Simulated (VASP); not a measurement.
# K2YTlF6 (Fm-3m) in VASP: vibrations by perturbation theory with PBEsol

Aim: the vibrations by perturbation theory of K2YTlF6 with PBEsol.

Program: VASP 6.6.1. These are calculated values, not measurements. Logs are shortened: lines on timing, memory, paths and dates and some standing lists are left out, and cuts for length are marked.

## Step 1: The cell of the first run

It takes space group Fm-3m (No. 225, cubic). Conventional cell: a = 9.484 Å, b = 9.484 Å, c = 9.484 Å, α = 90.00°, β = 90.00°, γ = 90.00°. Within 4.4 Å of K (site symmetry -43m) lie 12 F at 3.36 Å and 4 Y at 4.11 Å and 4 Tl at 4.11 Å. Within 2.8 Å of Y (site symmetry m-3m) lie 6 F at 2.15 Å. Within 3.4 Å of Tl (site symmetry m-3m) lie 6 F at 2.59 Å. Within 2.8 Å of F (site symmetry 4mm) lie 1 Y at 2.15 Å and 1 Tl at 2.59 Å.

## Step 2: Vibrations by perturbation theory, PBEsol

INCAR

```
SYSTEM = K2YTlF6
PREC = Accurate
ENCUT = 600
EDIFF = 1E-8
ISMEAR = 0
SIGMA = 0.05
LREAL = .FALSE.
LASPH = .TRUE.
NELM = 120
ALGO = Normal
ISIF = 2
LWAVE = .FALSE.
LCHARG = .TRUE.
GGA = PS
IBRION = 8
NSW = 1
GGA_COMPAT = .FALSE.
KPAR = 4
```

KPOINTS

```
Automatic mesh
0
G
  4 4 4
  0 0 0
```

POSCAR

```
K2YTlF6
1.0
    0.0000000000      4.7418453998      4.7418453998
    4.7418453998      0.0000000000      4.7418453998
    4.7418453998      4.7418453998      0.0000000000
K Y Tl F
2 1 1 6
Direct
    0.7500000000      0.7500000000      0.7500000000
    0.2500000000      0.2500000000      0.2500000000
    0.0000000000      0.0000000000      0.0000000000
    0.5000000000      0.5000000000      0.5000000000
    0.7735258805      0.2264741195      0.2264741195
    0.2264741195      0.2264741195      0.7735258805
    0.2264741195      0.7735258805      0.7735258805
    0.2264741195      0.7735258805      0.2264741195
    0.7735258805      0.2264741195      0.7735258805
    0.7735258805      0.7735258805      0.2264741195
```

Potentials or basis: VASP PAW PBE potentials, release 64 (K_sv, Y_sv, Tl_d, F).

Run with:

```bash
> cat potpaw_PBE.64/K_sv/POTCAR potpaw_PBE.64/Y_sv/POTCAR potpaw_PBE.64/Tl_d/POTCAR potpaw_PBE.64/F/POTCAR > POTCAR
> mpirun -np 4 vasp_std > vasp.out
```

OUTCAR:

```text
SYSTEM = K2YTlF6
   PREC = Accurate
   ENCUT = 600
   EDIFF = 1E-8
   ISMEAR = 0
   LREAL = .FALSE.
   LASPH = .TRUE.
   NELM = 120
   ISIF = 2
   GGA = PS
   IBRION = 8
   NSW = 1

 ion  position               nearest neighbor table
   1  0.750  0.750  0.750-
   2  0.250  0.250  0.250-
   3  0.000  0.000  0.000-   5 2.15   6 2.15   7 2.15   8 2.15   9 2.15  10 2.15
   4  0.500  0.500  0.500-   5 2.59   6 2.59   7 2.59   8 2.59   9 2.59  10 2.59
   5  0.774  0.226  0.226-   3 2.15   4 2.59
   6  0.226  0.226  0.774-   3 2.15   4 2.59
   7  0.226  0.774  0.774-   3 2.15   4 2.59
   8  0.226  0.774  0.226-   3 2.15   4 2.59
   9  0.774  0.226  0.774-   3 2.15   4 2.59
  10  0.774  0.774  0.226-   3 2.15   4 2.59

  LATTYP: Found a face centered cubic cell.
 ALAT       =     9.4836907996
[... 713 lines left out ...]
  7Y    -0.000000   -0.272323   -0.452060    0.000000   -0.272323    0.452060    0.000000    0.626841    0.000000    0.000000   -0.127028    0.000000    0.000000    0.192015    0.000000   -0.000000   -0.147847   -0.000000    0.000000   -0.271298    0.000000    0.648331    0.209905    0.000000   -0.648331    0.209905    0.000000    0.000000   -0.147847   -0.000000
  7Z     0.000000   -0.452060   -0.272323   -0.000000    0.452060   -0.272323    0.000000   -0.000000    0.626841    0.000000    0.000000   -0.127028    0.000000    0.000000    0.192015    0.648331    0.000000    0.209905    0.000000   -0.000000   -0.271298    0.000000    0.000000   -0.147847   -0.000000    0.000000   -0.147847   -0.648331    0.000000    0.209905
  8X    -0.272323    0.000000    0.452060   -0.272323   -0.000000   -0.452060    0.626841    0.000000   -0.000000   -0.127028    0.000000    0.000000    0.209905   -0.648331   -0.000000   -0.147847    0.000000   -0.000000    0.209905    0.648331   -0.000000   -0.271298    0.000000   -0.000000    0.192015   -0.000000    0.000000   -0.147847   -0.000000   -0.000000
  8Y    -0.000000    0.064980   -0.000000   -0.000000    0.064980   -0.000000    0.000000    6.222996    0.000000    0.000000    0.697443   -0.000000   -0.986679    0.211233   -0.000000   -0.000000    0.211233   -0.986679    0.986679    0.211233    0.000000    0.000000  -10.748458    0.000000    0.000000    2.853127    0.000000    0.000000    0.211233    0.986679
  8Z     0.452060   -0.000000   -0.272323   -0.452060   -0.000000   -0.272323   -0.000000    0.000000    0.626841    0.000000    0.000000   -0.127028    0.000000   -0.000000   -0.147847    0.000000   -0.648331    0.209905    0.000000   -0.000000   -0.147847    0.000000    0.000000   -0.271298    0.000000   -0.000000    0.192015    0.000000    0.648331    0.209905
  9X    -0.272323   -0.000000   -0.452060   -0.272323    0.000000    0.452060    0.626841    0.000000   -0.000000   -0.127028    0.000000    0.000000    0.209905    0.648331   -0.000000   -0.147847   -0.000000   -0.000000    0.209905   -0.648331   -0.000000    0.192015   -0.000000    0.000000   -0.271298    0.000000   -0.000000   -0.147847    0.000000   -0.000000
  9Y    -0.000000    0.064980   -0.000000   -0.000000    0.064980   -0.000000    0.000000    6.222996    0.000000    0.000000    0.697443   -0.000000    0.986679    0.211233    0.000000    0.000000    0.211233    0.986679   -0.986679    0.211233   -0.000000    0.000000    2.853127    0.000000    0.000000  -10.748458    0.000000   -0.000000    0.211233   -0.986679
  9Z    -0.452060   -0.000000   -0.272323    0.452060   -0.000000   -0.272323   -0.000000    0.000000    0.626841    0.000000    0.000000   -0.127028    0.000000   -0.000000   -0.147847    0.000000    0.648331    0.209905    0.000000   -0.000000   -0.147847    0.000000   -0.000000    0.192015    0.000000    0.000000   -0.271298    0.000000   -0.648331    0.209905
 10X    -0.272323   -0.452060   -0.000000   -0.272323    0.452060   -0.000000    0.626841    0.000000    0.000000   -0.127028    0.000000    0.000000    0.209905    0.000000    0.648331    0.192015    0.000000    0.000000    0.209905   -0.000000   -0.648331   -0.147847    0.000000   -0.000000   -0.147847    0.000000   -0.000000   -0.271298   -0.000000    0.000000
 10Y    -0.452060   -0.272323    0.000000    0.452060   -0.272323   -0.000000   -0.000000    0.626841    0.000000    0.000000   -0.127028    0.000000    0.000000   -0.147847    0.000000    0.000000    0.192015   -0.000000    0.000000   -0.147847   -0.000000    0.000000    0.209905    0.648331   -0.000000    0.209905   -0.648331    0.000000   -0.271298    0.000000
 10Z    -0.000000    0.000000    0.064980   -0.000000    0.000000    0.064980    0.000000    0.000000    6.222996    0.000000   -0.000000    0.697443    0.986679    0.000000    0.211233    0.000000    0.000000    2.853127   -0.986679    0.000000    0.211233    0.000000    0.986679    0.211233   -0.000000   -0.986679    0.211233    0.000000    0.000000  -10.748458

 Eigenvectors and eigenvalues of the dynamical matrix
   1 f  =   15.024994 THz    94.404824 2PiTHz  501.179865 cm-1    62.138356 meV
   2 f  =   12.230763 THz    76.848149 2PiTHz  407.974333 cm-1    50.582348 meV
   3 f  =   12.230763 THz    76.848149 2PiTHz  407.974333 cm-1    50.582348 meV
   4 f  =   11.585897 THz    72.796340 2PiTHz  386.463939 cm-1    47.915400 meV
   5 f  =   11.585897 THz    72.796340 2PiTHz  386.463939 cm-1    47.915400 meV
   6 f  =   11.585897 THz    72.796340 2PiTHz  386.463939 cm-1    47.915400 meV
   7 f  =    5.244166 THz    32.950065 2PiTHz  174.926541 cm-1    21.688117 meV
   8 f  =    5.244166 THz    32.950065 2PiTHz  174.926541 cm-1    21.688117 meV
   9 f  =    5.244166 THz    32.950065 2PiTHz  174.926541 cm-1    21.688117 meV
  10 f  =    5.098162 THz    32.032696 2PiTHz  170.056375 cm-1    21.084294 meV
  11 f  =    5.098162 THz    32.032696 2PiTHz  170.056375 cm-1    21.084294 meV
  12 f  =    5.098162 THz    32.032696 2PiTHz  170.056375 cm-1    21.084294 meV
  13 f  =    2.380810 THz    14.959069 2PiTHz   79.415265 cm-1     9.846234 meV
  14 f  =    2.380810 THz    14.959069 2PiTHz   79.415265 cm-1     9.846234 meV
  15 f  =    2.380810 THz    14.959069 2PiTHz   79.415265 cm-1     9.846234 meV
  16 f/i=    0.006356 THz     0.039935 2PiTHz    0.212010 cm-1     0.026286 meV
  17 f/i=    0.006356 THz     0.039935 2PiTHz    0.212010 cm-1     0.026286 meV
  18 f/i=    0.006356 THz     0.039935 2PiTHz    0.212010 cm-1     0.026286 meV
  19 f/i=    1.668543 THz    10.483764 2PiTHz   55.656600 cm-1     6.900536 meV
  20 f/i=    1.668543 THz    10.483764 2PiTHz   55.656600 cm-1     6.900536 meV
  21 f/i=    1.668543 THz    10.483764 2PiTHz   55.656600 cm-1     6.900536 meV
  22 f/i=    2.099009 THz    13.188461 2PiTHz   70.015395 cm-1     8.680799 meV
  23 f/i=    2.099009 THz    13.188461 2PiTHz   70.015395 cm-1     8.680799 meV
  24 f/i=    2.099009 THz    13.188461 2PiTHz   70.015395 cm-1     8.680799 meV
  25 f/i=    2.556744 THz    16.064495 2PiTHz   85.283795 cm-1    10.573838 meV
  26 f/i=    2.556744 THz    16.064495 2PiTHz   85.283795 cm-1    10.573838 meV
  27 f/i=    2.556744 THz    16.064495 2PiTHz   85.283795 cm-1    10.573838 meV
  28 f/i=    3.274237 THz    20.572641 2PiTHz  109.216805 cm-1    13.541152 meV
  29 f/i=    3.274237 THz    20.572641 2PiTHz  109.216805 cm-1    13.541152 meV
  30 f/i=    3.274237 THz    20.572641 2PiTHz  109.216805 cm-1    13.541152 meV

 ELASTIC MODULI CONTR FROM IONIC RELAXATION (kBar)
 Direction    XX          YY          ZZ          XY          YZ          ZX
 --------------------------------------------------------------------------------
 XX        -290.2802    -36.8238    -36.8238     -0.0000      0.0000      0.0000
 YY         -36.8238   -290.2802    -36.8238      0.0000      0.0000     -0.0000
 ZZ         -36.8238    -36.8238   -290.2802      0.0000      0.0000      0.0000
 XY          -0.0000      0.0000      0.0000    -41.6307      0.0000     -0.0000
 YZ           0.0000      0.0000      0.0000      0.0000    -41.6307     -0.0000
 ZX           0.0000     -0.0000      0.0000     -0.0000     -0.0000    -41.6307
 --------------------------------------------------------------------------------
```

OSZICAR:

```text
N       E                     dE             d eps       ncg     rms          rms(c)
DAV:   1     0.748503332104E+03    0.74850E+03   -0.47971E+04   800   0.178E+03
DAV:   2    -0.111176933990E+01   -0.74962E+03   -0.73419E+03  1016   0.434E+02
[... 130 lines left out ...]
RMM:  11    -0.539297224103E+00   -0.73123E-07    0.31090E-07  6584   0.684E-04    0.888E-05
RMM:  12    -0.539297240981E+00   -0.16879E-07    0.42441E-08  6355   0.491E-04    0.890E-05
RMM:  13    -0.539297111490E+00    0.12949E-06    0.29434E-08  6276   0.354E-04    0.160E-05
RMM:  14    -0.539297218854E+00   -0.10736E-06   -0.29902E-09  6425   0.251E-04    0.354E-05
RMM:  15    -0.539297249562E+00   -0.30708E-07   -0.15569E-08  6426   0.186E-04    0.117E-05
RMM:  16    -0.539297254443E+00   -0.48808E-08    0.14729E-08  6392   0.143E-04    0.228E-05
 Linear response finished
```

stdout:

```text
POSCAR found type information on POSCAR K Y TlF
 POSCAR found :  4 types and      10 ions
 scaLAPACK will be used
 -----------------------------------------------------------------------------
|                                                                             |
|                                                                             |
|     You enforced a specific xc type in the INCAR file but a different       |
|     I HOPE YOU KNOW WHAT YOU ARE DOING!                                     |
|                                                                             |
 -----------------------------------------------------------------------------

 LDA part: xc-table for (Slater+PW92), standard interpolation
 POSCAR, INCAR and KPOINTS ok, starting setup
 FFT: planning ... GRIDC
 FFT: planning ... GRID_SOFT
 FFT: planning ... GRID
 WAVECAR not read
 entering main loop
 Linear response reoptimize wavefunctions to high precision
 Linear response DOF=           5
 Linear response progress:
 first order change of Fermi-energy   0.72318E-01
 force on displaced ion       1 direction 1 :   0.090  -0.000   0.000
 Linear response progress:
 first order change of Fermi-energy  -0.23994E-05
 force on displaced ion       3 direction 1 : -18.264  -0.000   0.000
 Linear response progress:
 first order change of Fermi-energy  -0.10373E-04
 force on displaced ion       4 direction 1 :  -3.619   0.000   0.000
 Linear response progress:
 first order change of Fermi-energy  -0.25458E+00
 force on displaced ion       5 direction 1 : -10.748   0.000   0.000
 Linear response progress:
 first order change of Fermi-energy   0.19682E+00
 force on displaced ion       5 direction 2 :  -0.001  -0.271   0.000
 Linear response finished
```

Run time: 14 min. Hardware: 4 MPI ranks of AMD EPYC 9R45 (Zen 5), shared host; peak memory 1.1 GiB.

Results:

```yaml
Highest_phonon_frequency_at_Γ_LO-TO_splitting_left_out: 501 cm⁻¹
Most_unstable_mode: 109i cm⁻¹
```

Phonon frequencies in cm⁻¹ (negative: imaginary):
```csv
q point,frequencies
"(0.000, 0.000, 0.000)",-109 -109 -109 -85 -85 -85 -70 -70 -70 -56 -56 -56 0 0 0 79 79 79 170 170 170 175 175 175 386 386 386 408 408 501
```

Caveat: some modes are imaginary; spin-orbit coupling is left out, which moves the levels of the heavy elements.
